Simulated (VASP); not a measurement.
# MgAl2Sn2 (P-3m1) in VASP: single point with r2SCAN

Aim: the single point of MgAl2Sn2 with r2SCAN.

All numbers are computed with VASP 6.6.1; they aren't measurements. Logs are shortened: lines on timing, memory, paths and dates and some standing lists are left out, and cuts for length are marked.

## Step 1: The cell of the first run

Symmetry: P-3m1, No. 164, trigonal system. The conventional cell has a = 4.372 Å, b = 4.372 Å, c = 7.333 Å, α = 90.00°, β = 90.00°, γ = 120.00°. Mg (site symmetry -3m) has 6 Sn at 3.04 Å and 6 Al at 3.78 Å within 4.0 Å. Al (site symmetry 3m) has 4 Sn at 2.76 to 2.83 Å and 3 Al at 3.05 Å within 3.6 Å. Within 3.6 Å of Sn (site symmetry 3m) lie 4 Al at 2.76 to 2.83 Å and 3 Mg at 3.04 Å.

## Step 2: Single point, r2SCAN

Input file POSCAR:

```
MgAl2Sn2
1.0
    4.3717051038      0.0000000000      0.0000000000
   -2.1858525519      3.7860076778      0.0000000000
    0.0000000000      0.0000000000      7.3327816406
Mg Al Sn
1 2 2
Direct
    0.0000000000      0.0000000000      0.0000000000
    0.6666666667      0.3333333333      0.3828840736
    0.3333333333      0.6666666667      0.6171159264
    0.6666666667      0.3333333333      0.7685576726
    0.3333333333      0.6666666667      0.2314423274
```

Input file INCAR.step1:

```
SYSTEM = MgAl2Sn2
PREC = Accurate
ENCUT = 520
ISMEAR = 1
SIGMA = 0.1
LREAL = .False.
LASPH = .True.
NELM = 80
NBANDS = 26
GGA = PE
ALGO = Normal
EDIFF = 1E-4
LWAVE = .True.
LCHARG = .False.
```

Input file INCAR.step2:

```
SYSTEM = MgAl2Sn2
PREC = Accurate
ENCUT = 520
EDIFF = 1E-6
ISMEAR = 1
SIGMA = 0.1
LREAL = .False.
LASPH = .True.
NELM = 80
ALGO = Normal
ISIF = 2
LWAVE = .False.
LCHARG = .False.
METAGGA = R2SCAN
LMIXTAU = .True.
NBANDS = 26
ISTART = 1
```

Input file KPOINTS:

```
Automatic mesh
0
Gamma
  7 7 4
  0 0 0
```

Potentials or basis: VASP PAW PBE potentials, release 64 (Mg, Al, Sn_d).

The run is started by

```bash
cat potpaw_PBE.64/Mg/POTCAR potpaw_PBE.64/Al/POTCAR potpaw_PBE.64/Sn_d/POTCAR > POTCAR
cp INCAR.step1 INCAR
mpirun -np 1 vasp_std > vasp.out
cp INCAR.step2 INCAR
mpirun -np 1 vasp_std > vasp.out
```

OUTCAR:

```text
SYSTEM = MgAl2Sn2
   PREC = Accurate
   ENCUT = 520
   EDIFF = 1E-6
   ISMEAR = 1
   LREAL = .False.
   LASPH = .True.
   NELM = 80
   ISIF = 2
   METAGGA = R2SCAN
   ISTART = 1

 ion  position               nearest neighbor table
   1  0.000  0.000  0.000-   4 3.04   5 3.04   4 3.04   5 3.04   4 3.04   5 3.04
   2  0.667  0.333  0.383-   5 2.76   5 2.76   5 2.76   4 2.83   3 3.05   3 3.05   3 3.05
   3  0.333  0.667  0.617-   4 2.76   4 2.76   4 2.76   5 2.83   2 3.05   2 3.05   2 3.05
   4  0.667  0.333  0.769-   3 2.76   3 2.76   3 2.76   2 2.83   1 3.04   1 3.04   1 3.04
   5  0.333  0.667  0.231-   2 2.76   2 2.76   2 2.76   3 2.83   1 3.04   1 3.04   1 3.04

  LATTYP: Found a hexagonal cell.
 ALAT       =     4.3717051038
 C/A-ratio  =     1.6773276025

  Lattice vectors:

 A1 = (   4.3717051038,   0.0000000000,   0.0000000000)
 A2 = (  -2.1858525519,   3.7860076778,   0.0000000000)
 A3 = (   0.0000000000,   0.0000000000,   7.3327816406)

Analysis of symmetry for initial positions (statically):
=====================================================================
 Subroutine PRICEL returns:
 Original cell was already a primitive cell.

 Routine SETGRP: Setting up the symmetry group for a
 hexagonal supercell.

 Subroutine GETGRP returns: Found 12 space group operations
 (whereof 12 operations were pure point group operations)
 out of a pool of 24 trial point group operations.

The static configuration has the point symmetry D_3d.

Analysis of symmetry for dynamics (positions and initial velocities):
=====================================================================
 Subroutine PRICEL returns:
 Original cell was already a primitive cell.

 Routine SETGRP: Setting up the symmetry group for a
 hexagonal supercell.

 Subroutine GETGRP returns: Found 12 space group operations
 (whereof 12 operations were pure point group operations)
 out of a pool of 24 trial point group operations.

The dynamic configuration has the point symmetry D_3d.

 Subroutine INISYM returns: Found 12 space group operations
 (whereof 12 operations are pure point group operations),
 and found     1 'primitive' translations

----------------------------------------------------------------------------------------

                                     Primitive cell

  volume of cell :     121.3671

  direct lattice vectors                    reciprocal lattice vectors
     4.371705104  0.000000000  0.000000000     0.228743700  0.132065237  0.000000000
    -2.185852552  3.786007678  0.000000000     0.000000000  0.264130473  0.000000000
[... 96 lines left out ...]
   NFREE  =      0    steps in history (QN), initial steepest desc. (CG)
   ISIF   =      2    stress and relaxation
   ISYM   =      2    0-nonsym 1-usesym 2-fastsym
   POTIM  = 0.5000    time-step for ionic-motion
   TEBEG  =    0.0;   TEEND  =   0.0 temperature during run
   PSTRESS=    0.0 pullay stress
   NELECT =      36.0000    total number of electrons
   NUPDOWN=      -1.0000    fix difference up-down
   EMIN   =  10.00;   EMAX   =-10.00  energy-range for DOS
   EFERMI =   0.00;   METHOD = LEGACY
   ISMEAR =     1;   SIGMA  =   0.10  broadening in eV -4-tet -1-fermi 0-gaus
   EFERMI_NEDOS =   21; number of points for ismear=-14 and -15
   IALGO  =     38    algorithm
   IMIX   =      4    mixing-type and parameters
     AMIX     =   0.40;   BMIX     =  1.00
     AMIX_MAG =   1.60;   BMIX_MAG =  1.00
  volume/ion in A,a.u.               =      24.27       163.81
  Fermi-wavevector in a.u.,A,eV,Ry     =   1.091797  2.063197 16.218431  1.192021
  Thomas-Fermi vector in A             =   2.228050
   LORBIT       =      0    0 simple, 1 ext, 2 COOP (PROOUT), +10 PAW based schemes
   METAGGA = R2SCAN    functional components
   LHFCALC =     F    Hartree Fock is set to
   AEXX    =    0.0000 exact exchange contribution
   IVDW    =     0    specifies the selected vdW correction
   LEPSILON=     F    determine dielectric tensor
   LRPA    =     F    only Hartree local field effects (RPA)
 non-spin polarized calculation
 Methfessel and Paxton  Order N= 1 SIGMA  =   0.10
  energy-cutoff  :      520.00
  volume of cell :      121.37
 maximum number of plane-waves:      3292
 NGX is ok and might be reduce to    36
   NGX = 17   NGY = 17   NGZ = 27

 number of electron      35.9999984 magnetization

 Free energy of the ion-electron system (eV)
  ---------------------------------------------------
  ext. energy  EPLUGINS =         0.00000000
  ---------------------------------------------------
  free energy    TOTEN  =       -66.80318954 eV

  energy without entropy =      -66.80205057  energy(sigma->0) =      -66.80280988

 E-fermi :   6.0655     XC(G=0): -10.0277

 val. band max:        6.0441194372   @ k =   0.0000   0.1429   0.2500
 cond. band min:       6.0675463186   @ k =   0.4286  -0.0000   0.0000
 fundamental gap:      0.0234268814
 Fermi energy:         6.0655493189

 k-point     1 :       0.0000    0.0000    0.0000
  band No.  band energies     occupation
      1     -15.8200      2.00000
      2     -15.8200      2.00000
      3     -15.8172      2.00000
      4     -15.8172      2.00000
      5     -15.8105      2.00000
      6     -15.8080      2.00000
[... 685 lines left out ...]
     25      11.7672      0.00000
     26      12.3266      0.00000

 [... further k-points ...]

------------------------ aborting loop because EDIFF is reached ----------------------------------------

  FORCE on cell =-STRESS in cart. coord.  units (eV):
  Direction    XX          YY          ZZ          XY          YZ          ZX
  --------------------------------------------------------------------------------------
  -------------------------------------------------------------------------------------
  Total       -0.1429102     -0.1429102     -0.1777298      0.0000000      0.0000000      0.0000000
  in kB       -1.8865690     -1.8865690     -2.3462259      0.0000000      0.0000000      0.0000000
  external PRESSURE =      -2.0397880 kB  Pullay stress =       0.0000000 kB

 VOLUME and BASIS-vectors are now :
 -----------------------------------------------------------------------------
  energy-cutoff  :      520.00
  volume of cell :      121.37
      direct lattice vectors                 reciprocal lattice vectors
     4.371705104  0.000000000  0.000000000     0.228743700  0.132065237  0.000000000
    -2.185852552  3.786007678  0.000000000     0.000000000  0.264130473  0.000000000
     0.000000000  0.000000000  7.332781641     0.000000000  0.000000000  0.136373896

 POSITION                                       TOTAL-FORCE (eV/Angst)
 -----------------------------------------------------------------------------------
      0.00000      0.00000      0.00000         0.000000      0.000000      0.000000
      2.18585      1.26200      2.80761         0.000000      0.000000     -0.003545
     -0.00000      2.52401      4.52518        -0.000000      0.000000      0.003545
      2.18585      1.26200      5.63567         0.000000      0.000000     -0.000399
     -0.00000      2.52401      1.69712        -0.000000      0.000000      0.000399
 -----------------------------------------------------------------------------------
    total drift:                                0.000000      0.000000     -0.000000

  FREE ENERGIE OF THE ION-ELECTRON SYSTEM (eV)
  ---------------------------------------------------
  free  energy   TOTEN  =       -66.8031895373 eV

  energy  without entropy=      -66.8020505743  energy(sigma->0) =      -66.80280988
```

Run time: 2 min. Hardware: 1 thread of Intel Xeon 6975P-C (Granite Rapids), shared host; peak memory 0.33 GiB.

Results:

| Item | Value |
| --- | --- |
| Free energy | -66.8032 eV |
| Pressure | -0.2 GPa |
| Largest force | 0.004 eV/Å |
| Band gap on the k mesh | zero (band 18 reaches 6.68 eV, above the bottom of band 19 at 5.64 eV) |

Forces in eV/Å, atoms in the order of the input:
```
Mg   0.000  0.000  0.000
Al   0.000  0.000 -0.004
Al   0.000  0.000  0.004
Sn   0.000  0.000  0.000
Sn   0.000  0.000  0.000
```

Caveat: the PAW data sets were made with another functional, which shifts forces and pressure a little; spin-orbit coupling is left out, which moves the levels of the heavy elements.
